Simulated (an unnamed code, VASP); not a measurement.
# Zn24Sb8N23 (V_N hop (3.2 A)) in two plane-wave programs

One calculation is typed for both programs; each brings its own data sets. How far apart do they land? Of the first pair: The structure shown is the start of the unnamed-code relaxation below; VASP solves that cell, so the two are compared at the walk's first step.

Method: plane waves, with VASP 6.6.1 beside it; PBEsol and r2SCAN, in the unnamed code.

### Step 1. The structure

The cell holds 55 atoms: 24 Zn, 8 Sb and 23 N. Cell: a = 9.402 Å, b = 9.402 Å, c = 11.075 Å, α = 114.5°, β = 114.5°, γ = 88.1°. It derives from Zn3SbN3 (Zn3SbN3 (Cm)). Nearest the centre at fractional (0.472, 0.590, 0.472): Sb25 at 1.30 Å, N40 at 1.58 Å, Zn19 at 2.34 Å, Zn8 at 2.49 Å, N45 at 2.69 Å, Zn24 at 2.71 Å, Zn7 at 2.78 Å, N51 at 2.94 Å.

As a file:

```xyz
55
Lattice="6.7597 -6.5343 0.0061 6.7597 6.5343 0.0061 -6.3964 0.0000 9.0407" Properties=species:S:1:pos:R:3 pbc="T T T"
Zn   -0.2900    0.0075    3.9860
Zn    1.5410   -1.4710    2.1520
Zn    1.5300    1.4620    2.1480
Zn   -3.6130    0.0040    8.5110
Zn   -1.5790   -1.4400    6.6900
Zn   -1.5640    1.4350    6.6840
Zn    2.9690    3.2610    3.9840
Zn    4.9910    1.8200    2.1670
Zn    4.9270    4.7100    2.1740
Zn   -0.1990    3.2710    8.5000
Zn    1.7830    1.8120    6.6810
Zn    1.8040    4.7360    6.6780
Zn    2.9290   -3.2620    3.9490
Zn    4.9190   -4.6950    2.1850
Zn    4.9800   -1.8150    2.1650
Zn   -0.1790   -3.2700    8.5000
Zn    1.7970   -4.7160    6.6700
Zn    1.7920   -1.8120    6.6650
Zn    6.3580    0.0009    4.0000
Zn    8.2520   -1.3790    2.2770
Zn    8.2560    1.3840    2.2780
Zn    3.1740    0.0010    8.5030
Zn    5.2360   -1.3600    6.6000
Zn    5.1680    1.4440    6.6900
Sb    3.1540   -0.0095    4.5280
Sb    6.3586    0.0092    0.0163
Sb    6.5080    3.2550    4.5590
Sb    3.3690    3.2320    8.9890
Sb    6.5000   -3.2600    4.5580
Sb    3.3830   -3.2420    8.9960
Sb    9.9520    0.0034    4.5760
Sb    6.6990    0.0084    9.0460
N    -0.1140    1.7870    3.1550
N    -0.1150   -1.7680    3.1440
N     1.4300   -0.0031    0.8480
N    -3.2450    1.7190    7.6610
N    -3.2490   -1.7200    7.6670
N    -1.6930   -0.0010    5.3580
N     3.2600    5.0170    3.1710
N     4.9960    0.0098    5.3780
N     4.8540    3.2750    0.8450
N     0.1300    5.0170    7.6720
N     0.1310    1.5320    7.6820
N     1.6130    3.2720    5.3840
N     3.3330   -1.5320    3.1580
N     3.2750   -5.0160    3.1650
N     4.8660   -3.2690    0.8420
N     0.1310   -1.5400    7.6910
N     0.1430   -5.0030    7.6680
N     1.6200   -3.2730    5.3690
N     6.7120    1.7390    3.1640
N     6.5870   -1.6280    3.3020
N     8.2200    0.0013    0.8570
N     3.5510    1.6910    7.5720
N     3.5520   -1.6860    7.5720
```

### Step 2. The unnamed code: relaxation, PBEsol

The unnamed code runs on its default PAW (the set named soft_2) files.

The two programs are compared at the cell with which this relaxation starts, whose forces are those of its first step.

input.yaml reads:

```yaml
crystal:
  lattice:
    - [6.75971426, -6.53433939, 0.00612541]
    - [6.75971426, 6.53433939, 0.00612541]
    - [-6.39637934, 0.0, 9.04065438]
  atoms:
    - { symbol: Zn, position: [0.18680194, 0.18700765, 0.44124322] }
    - { symbol: Zn, position: [0.33807184, 0.1143826, 0.23746223] }
    - { symbol: Zn, position: [0.11426927, 0.33833543, 0.23762975] }
    - { symbol: Sb, position: [0.46963901, 0.46963901, 0.50000293] }
    - { symbol: "N", position: [0.02032513, 0.29232279, 0.34854001] }
    - { symbol: "N", position: [0.29204435, 0.02049891, 0.34836949] }
    - { symbol: "N", position: [0.15062615, 0.15090004, 0.09369376] }
    - { symbol: Zn, position: [0.17835482, 0.17849859, 0.94061834] }
    - { symbol: Zn, position: [0.34325248, 0.12315339, 0.73881451] }
    - { symbol: Zn, position: [0.12312651, 0.34333512, 0.73883372] }
    - { symbol: Sb, position: [0.4707009, 0.47078544, 1.00064535] }
    - { symbol: "N", position: [0.02916458, 0.29346139, 0.8475473] }
    - { symbol: "N", position: [0.29329421, 0.02928312, 0.84755356] }
    - { symbol: "N", position: [0.15548548, 0.15554518, 0.59201241] }
    - { symbol: Zn, position: [0.17849326, 0.67849326, 0.44043488] }
    - { symbol: Zn, position: [0.34319894, 0.62155238, 0.24001245] }
    - { symbol: Zn, position: [0.11811787, 0.83830447, 0.2408274] }
    - { symbol: Sb, position: [0.46991429, 0.96798647, 0.5035886] }
    - { symbol: "N", position: [0.02399709, 0.79125796, 0.3504968] }
    - { symbol: "N", position: [0.650639, 0.650639, 0.593905] }
    - { symbol: "N", position: [0.15345984, 0.65334226, 0.09305134] }
    - { symbol: Zn, position: [0.17982321, 0.68095215, 0.93937278] }
    - { symbol: Zn, position: [0.3423308, 0.61940047, 0.73731365] }
    - { symbol: Zn, position: [0.12051989, 0.84391824, 0.73770598] }
    - { symbol: Sb, position: [0.47228442, 0.96758292, 0.99359337] }
    - { symbol: "N", position: [0.02809499, 0.79458451, 0.84818962] }
    - { symbol: "N", position: [0.29484825, 0.52973261, 0.84995302] }
    - { symbol: "N", position: [0.15016663, 0.6503933, 0.59392611] }
    - { symbol: Zn, position: [0.67337839, 0.17322431, 0.43709204] }
    - { symbol: Zn, position: [0.83815576, 0.11834214, 0.24087149] }
    - { symbol: Zn, position: [0.62031666, 0.34230739, 0.23973983] }
    - { symbol: Sb, position: [0.96782222, 0.47016903, 0.50369691] }
    - { symbol: "N", position: [0.52893677, 0.29398648, 0.34957044] }
    - { symbol: "N", position: [0.79126225, 0.02401281, 0.35046989] }
    - { symbol: "N", position: [0.65320214, 0.1535957, 0.09307751] }
    - { symbol: Zn, position: [0.68088789, 0.18015012, 0.93949212] }
    - { symbol: Zn, position: [0.84370313, 0.12072474, 0.73776826] }
    - { symbol: Zn, position: [0.61909552, 0.34243941, 0.73715618] }
    - { symbol: Sb, position: [0.96746533, 0.4724298, 0.99361702] }
    - { symbol: "N", position: [0.52956408, 0.29499009, 0.84989219] }
    - { symbol: "N", position: [0.79442557, 0.02838578, 0.84833277] }
    - { symbol: "N", position: [0.65024063, 0.15028989, 0.59385246] }
    - { symbol: Zn, position: [0.67849326, 0.67849326, 0.44043488] }
    - { symbol: Zn, position: [0.83488493, 0.62442514, 0.25065902] }
    - { symbol: Zn, position: [0.62424915, 0.8350087, 0.25050116] }
    - { symbol: Sb, position: [0.97436031, 0.97439093, 0.50387134] }
    - { symbol: "N", position: [0.52893677, 0.79398648, 0.34957044] }
    - { symbol: "N", position: [0.7840857, 0.53523761, 0.36353995] }
    - { symbol: "N", position: [0.65298867, 0.65300053, 0.09499838] }
    - { symbol: Zn, position: [0.67848571, 0.67864668, 0.93958266] }
    - { symbol: Zn, position: [0.83606849, 0.62754179, 0.72949966] }
    - { symbol: Zn, position: [0.62155238, 0.84319894, 0.74001245] }
    - { symbol: Sb, position: [0.96879503, 0.96901814, 0.99979489] }
    - { symbol: "N", position: [0.52980308, 0.78859955, 0.83769581] }
    - { symbol: "N", position: [0.78840804, 0.52987459, 0.83766886] }
basis:
  ecutwfc: 420
  xc_grid: 2
hamiltonian:
  xc: pbesol
kpoints:
  mp_grid: { grid: [1, 1, 1], shift: [0.25, 0.25, 0.25] }
magnetization:
  spin_polarized: true
  initial_magnetization: 1
  spin_locking: { lock_magnetization: hard }
scf:
  occupations: { method: fixed }
  max_iter: 100
output:
  forces: true
relax:
  f_tol: 0.02
  max_steps: 70
  random_displacement: { amplitude: 0.01, seed: 1693 }
```

Started as:

```
> dft run input.yaml --threads 32 --pin off --max-ram 84787MiB --backend cuda --events-out ev --progress --plain --runs-dir out --max-vram 78GiB
```

The program printed:

```text
[...]
Engine: dft, aarch64-unknown-linux-gnu
[...]
Pseudopotential: Zn, paw, valence charge 12, recommended cutoff 420 eV (normal), Zn.paw
Pseudopotential: Sb, paw, valence charge 15, recommended cutoff 420 eV (normal), Sb.paw
Pseudopotential: N, paw, valence charge 5, recommended cutoff 420 eV (normal), N.paw
Functional definition: PBEsol
[...]
Crystal: 55 atoms, lattice volume = 799.168 Å³
Basis set: ecut = 420 eV, 15649 PW (Γ), exchange–correlation on 128×128×150 points (8 copies of the dense FFT grid, shifted against one another)
Bands: 317, of which v1, the nominal top of the filled ones, is band 262 counted from 1 (261 counted from 0)
[...]
k-points: 1
[...]
SCF iter  11: F=-138705.333302 eV  HF=-138705.333301 eV  |F-HF|=3.12e-7  |Δ(HF+E_count)|=   6.03e-7  Δρ=5.46e-6 (↑5.46e-6 ↓5.46e-6)  dr2=1.06e-6  dr2_m=1.73e-9  M=1.000 μB ∫|m|=1.069 μB  ethr=1.91e-9  [...]
SCF 1 converged in 11 iterations: F = -138705.333302 eV  dr2 = 1.06e-6
[...]
relax step   1: F+E_penalty+E_count = -138705.33330153 eV  Δ(F+E_penalty+E_count) = +0.000e0 eV  max|allowed force component| = 2.294e0 eV/Å  Δτ_max = 0.0000 Å  (11 SCF iters, dr2 threshold 1.00e-5 eV [...]
[...]
SCF 2 converged in 7 iterations: F = -138706.022258 eV  dr2 = 1.21e-5
[...]
SCF 6 converged in 7 iterations: F = -138706.360962 eV  dr2 = 4.68e-8
relax step   6: F+E_penalty+E_count = -138706.36096238 eV  Δ(F+E_penalty+E_count) = -1.886e-3 eV  max|allowed force component| = 1.545e-2 eV/Å  Δτ_max = 0.0165 Å  (7 SCF iters, accepted)
SCF converged after 7 iterations
[...]
--- Relaxed structure (6 steps of the walk, 6 accepted, 0 SCFs on fresh bases) ---
[...]
```

Run time: 5 s. Hardware: 1 × NVIDIA GB200 (shared by up to 2 runs) with 32 threads of Arm Neoverse V2, shared host; peak memory 1.3 GiB.

### Step 3. VASP: single point, PBEsol, start cell, pair 1

The same cell, functional and mesh now go to VASP, with its own data sets.

Lines of VASP's logs that name or quote its potential files are left out.

INCAR reads:

```
SYSTEM = Zn24Sb8N23
PREC = Accurate
ENCUT = 520
EDIFF = 1E-06
NELM = 200
ISMEAR = 0
SIGMA = 0.01
LREAL = Auto
ALGO = Normal
GGA = PS
NBANDS = 264
ISPIN = 2
MAGMOM = 0 0 0.02 0 0 0 0.01 0.01 0 0 0 0 0 0 0 0 0 0.02 0 0 0 0 0.01 0 0.04 0 0 0 0 0.01 0 0 0.01 0 0.01 0.01 0 0.01 0.01 0.05 0.04 -0 0.01 -0 0.01 0.01 0 0.01 0 0.02 0.01 0 0 0 0.04
LORBIT = 11
LWAVE = .FALSE.
LCHARG = .FALSE.
ISIF = 2
ISYM = 0
NUPDOWN = 1
LASPH = .TRUE.
GGA_COMPAT = .FALSE.
NCORE = 2
```

POSCAR reads:

```
Zn24Sb8N23
1.0
    6.7597142595     -6.5343393903      0.0061254106
    6.7597142595      6.5343393903      0.0061254106
   -6.3963793386      0.0000000000      9.0406543823
Zn Sb N
24 8 23
Direct
    0.1864574053      0.1876005966      0.4406438486
    0.3390188318      0.1139004362      0.2377289953
    0.1135667850      0.3373078417      0.2372879348
    0.1777374768      0.1783572793      0.9411728857
    0.3433508259      0.1229765977      0.7396747260
    0.1241541982      0.3437632381      0.7390099799
    0.1783025347      0.6773583390      0.4400963202
    0.3430046567      0.6215331951      0.2390415249
    0.1175004420      0.8383078134      0.2398217198
    0.1795426638      0.6801288447      0.9396149659
    0.3425607164      0.6198649536      0.7383430961
    0.1202150860      0.8450014366      0.7380093708
    0.6726475655      0.1734387236      0.4362314062
    0.8371439638      0.1186321572      0.2410384676
    0.6202328794      0.3424695293      0.2388215456
    0.6815307305      0.1810975872      0.9396129625
    0.8425352222      0.1208096249      0.7371257473
    0.6196934434      0.3423892062      0.7365735451
    0.6791160167      0.6792497717      0.4415255006
    0.8345952136      0.6235562825      0.2508743424
    0.6235216688      0.8353257881      0.2509844824
    0.6792499170      0.6794012713      0.9396087213
    0.8362887419      0.6281575264      0.7290434283
    0.6214103253      0.8423967042      0.7389988930
    0.4706827798      0.4692304524      0.5002118712
    0.4701777872      0.4715872640      0.0011699286
    0.4704375688      0.9685751472      0.5033026664
    0.4718487477      0.9664664599      0.9933119163
    0.9683140800      0.4694113133      0.5031929271
    0.9686326280      0.4724845392      0.9940842981
    0.9747203895      0.9752330657      0.5048368781
    0.9676510546      0.9689350405      0.9992791708
    0.0198389166      0.2933172123      0.3487669871
    0.2912141397      0.0206435595      0.3475511407
    0.1502954242      0.1498164163      0.0935951819
    0.0292595678      0.2923313027      0.8471765206
    0.2924259377      0.0292011651      0.8478401649
    0.1551526653      0.1549950366      0.5924460765
    0.0229267520      0.7907166846      0.3501976700
    0.6498216211      0.6513229205      0.5939868652
    0.1524027292      0.6536010607      0.0929205852
    0.0269565454      0.7947464780      0.8480544004
    0.2942215807      0.5286752735      0.8491597062
    0.1504443149      0.6511835335      0.5949889768
    0.5287648479      0.2943111551      0.3487533300
    0.7914351722      0.0237982772      0.3495329239
    0.6538720919      0.1535919864      0.0925877614
    0.5297581198      0.2940801257      0.8501545715
    0.7944269794      0.0287795740      0.8476109359
    0.6509930012      0.1501007450      0.5933301667
    0.5285620173      0.7946945054      0.3490781062
    0.7841782195      0.5350329115      0.3643452289
    0.6523493403      0.6525406374      0.0939099071
    0.5291093325      0.7878960129      0.8366576668
    0.7875873390      0.5295658468      0.8366575666
```

KPOINTS reads:

```
Points of the shifted mesh
1
Reciprocal
 0.2500000000  0.2500000000  0.2500000000 1
```

Potentials, in the order of the species: Zn, Sb and N (PBE family, release 64).

Started as:

```
> mpirun -np 8 vasp_std
```

The program printed:

```text
[banner, memory and clock lines left out]
running    8 mpi-ranks, on    1 nodes
[...]
|                                                                             |
|               ----> ADVICE to this user running VASP <----                  |
|                                                                             |
|     You enforced a specific xc type in the INCAR file but a different       |
|     [... a line on the potential file left out ...]
|     I HOPE YOU KNOW WHAT YOU ARE DOING!                                     |
|                                                                             |

 LDA part: xc-table for (Slater+PW92), standard interpolation
 POSCAR, INCAR and KPOINTS ok, starting setup
[...]
entering main loop
       N       E                     dE             d eps       ncg     rms          rms(c)
DAV:   1     0.502623170814E+04    0.50262E+04   -0.18760E+05  1056   0.214E+03
DAV:   2     0.880234549850E+03   -0.41460E+04   -0.39886E+04  1056   0.566E+02
DAV:   3    -0.154141957799E+03   -0.10344E+04   -0.96500E+03  1112   0.232E+02
DAV:   4    -0.311763163483E+03   -0.15762E+03   -0.15386E+03  1192   0.903E+01
[...]
DAV:  18    -0.266243460617E+03    0.25632E-05   -0.35288E-05  1440   0.266E-02    0.200E-02
DAV:  19    -0.266243461481E+03   -0.86430E-06   -0.10746E-05  1264   0.212E-02    0.661E-03
DAV:  20    -0.266243461395E+03    0.86256E-07   -0.24047E-06   640   0.110E-02
   1 F= -.26624346E+03 E0= -.26624346E+03  d E =-.110103E-15  mag=     1.0000
```

From OUTCAR (step 3):

```text
  Total        4.5126645      5.8385499      5.9027795     -2.1585704      0.9257904     -2.1661631
  in kB        9.0470167     11.7051596     11.8339276     -4.3275148      1.8560301     -4.3427368
  external PRESSURE =      10.8620346 kB  Pullay stress =       0.0000000 kB

 POSITION                                       TOTAL-FORCE (eV/Angst)
 -----------------------------------------------------------------------------------
     -0.29000      0.00747      3.98600        -0.435279     -0.089203     -0.018550
      1.54100     -1.47100      2.15200         0.367695      0.048749      0.103445
      1.53000      1.46200      2.14800         0.407291      0.514761     -0.182254
     -3.61300      0.00405      8.51100         0.142182      0.034110     -0.037359
     -1.57900     -1.44000      6.69000         0.015125      0.052929      0.074376
     -1.56400      1.43500      6.68400        -0.228767      0.051626      0.035047
      2.96900      3.26100      3.98400        -0.190847     -0.386405     -0.164105
      4.99100      1.82000      2.16700        -0.217731      0.177767     -0.131002
      4.92700      4.71000      2.17400        -0.061381      0.091179      0.084142
     -0.19900      3.27100      8.50000         0.114243      0.158924     -0.158547
      1.78300      1.81200      6.68100         0.056808     -0.069404     -0.005919
      1.80400      4.73600      6.67800        -0.094595      0.021652      0.092203
      2.92900     -3.26200      3.94900         0.122334     -0.016504      0.110775
      4.91900     -4.69500      2.18500         0.023845     -0.061028     -0.142203
[...]
-----------------------------------------------------------------------------------
    total drift:                               -0.005582      0.005724     -0.001231

  FREE ENERGIE OF THE ION-ELECTRON SYSTEM (eV)
  ---------------------------------------------------
  free  energy   TOTEN  =      -266.2434613949 eV

  energy  without entropy=     -266.2434613949  energy(sigma->0) =     -266.24346139

 magnetization (x)
# of ion       s       p       d       tot
------------------------------------------
    1        0.002   0.001   0.002   0.004
    2        0.002   0.002   0.000   0.004
    3        0.032   0.022   0.001   0.054
    4        0.001   0.001   0.001   0.003
    5        0.000   0.000   0.001   0.001
    6        0.000  -0.000   0.001   0.001
    7        0.003   0.012   0.003   0.018
    8        0.011   0.016   0.002   0.028
    9        0.001   0.003   0.001   0.005
   10       -0.000   0.001   0.001   0.002
   11        0.000   0.000   0.002   0.003
   12        0.001   0.002   0.000   0.003
   13       -0.000   0.001   0.001   0.002
[...]
--------------------------------------------------
tot          0.147   0.315   0.040   0.502

[... 3 further parts left out ...]
[key lines of the parts left out:]
E-fermi :   3.4928
```

The run ends at a pressure of 1.09 GPa, with forces up to 2.8 eV/Å.

### Step 4. Differences

Known differences besides the potentials themselves: VASP starts from the moments at which the unnamed code ended; fixed occupations in the unnamed code, narrow Gaussian smearing in VASP; the data sets hold 523 valence electrons in the unnamed code (on its default PAW (the set named soft_2) files) and 443 in VASP; the cutoff is 420 eV in the unnamed code and 520 eV in VASP (PREC = Accurate, projectors in real space); the unnamed code makes its cores anew for this functional, VASP keeps those of its PBE data sets. Total energies have different zeros and are not compared.

Forces on 10 of the 55 atoms, those with the largest forces and the largest differences (eV/Å; atoms numbered as in POSCAR):

```csv
atom,"unnamed code x, y, z","VASP x, y, z"
Zn19,"-0.453, 1.950, 0.747","-0.442, 1.988, 0.775"
Zn21,"1.613, -0.187, -1.096","1.656, -0.175, -1.133"
Zn23,"-0.103, -1.071, 1.054","-0.093, -1.122, 1.068"
Sb25,"-0.503, 0.526, 0.016","-0.621, 0.583, 0.030"
Sb29,"-0.028, 0.090, 0.336","-0.123, 0.088, 0.422"
Sb32,"-0.236, -0.077, -0.188","-0.356, -0.075, -0.123"
N40,"0.188, 0.733, -0.718","0.233, 0.755, -0.732"
N51,"-1.842, 0.236, 0.986","-1.853, 0.235, 0.980"
N52,"0.888, -2.294, -1.322","0.909, -2.312, -1.362"
N54,"-1.056, 0.652, 1.157","-1.056, 0.661, 1.150"
```

The forces differ by 33 meV/Å r.m.s., which is 7.3 % of the r.m.s. force of 0.459 eV/Å (both taken over all components). Moments aren't recorded for both runs of this pair, so they may hold unlike magnetic states.

### Step 5. The unnamed code: relaxation, PBEsol

This run makes the geometry at which the two programs are then compared.

The structure compared here is the end of the unnamed-code relaxation.

This is the run of step 2 again, met here at its other cell.

[end of part 1 of 3]

[Lines on the potential files, build, host, timing and source positions are cut from VASP's logs without a mark.]

[Logs are printed without paths, hosts, clocks, repeated set-up lines and the standing remarks that a program may print on its own settings, such as how far it seeks lower states.]

[Hosts, paths, dates, database ids (printed as entryN), source tags and the programs' standing remarks are cut or masked in the printed files.]

[VASP runs that did not converge can be left out without a line of their own.]
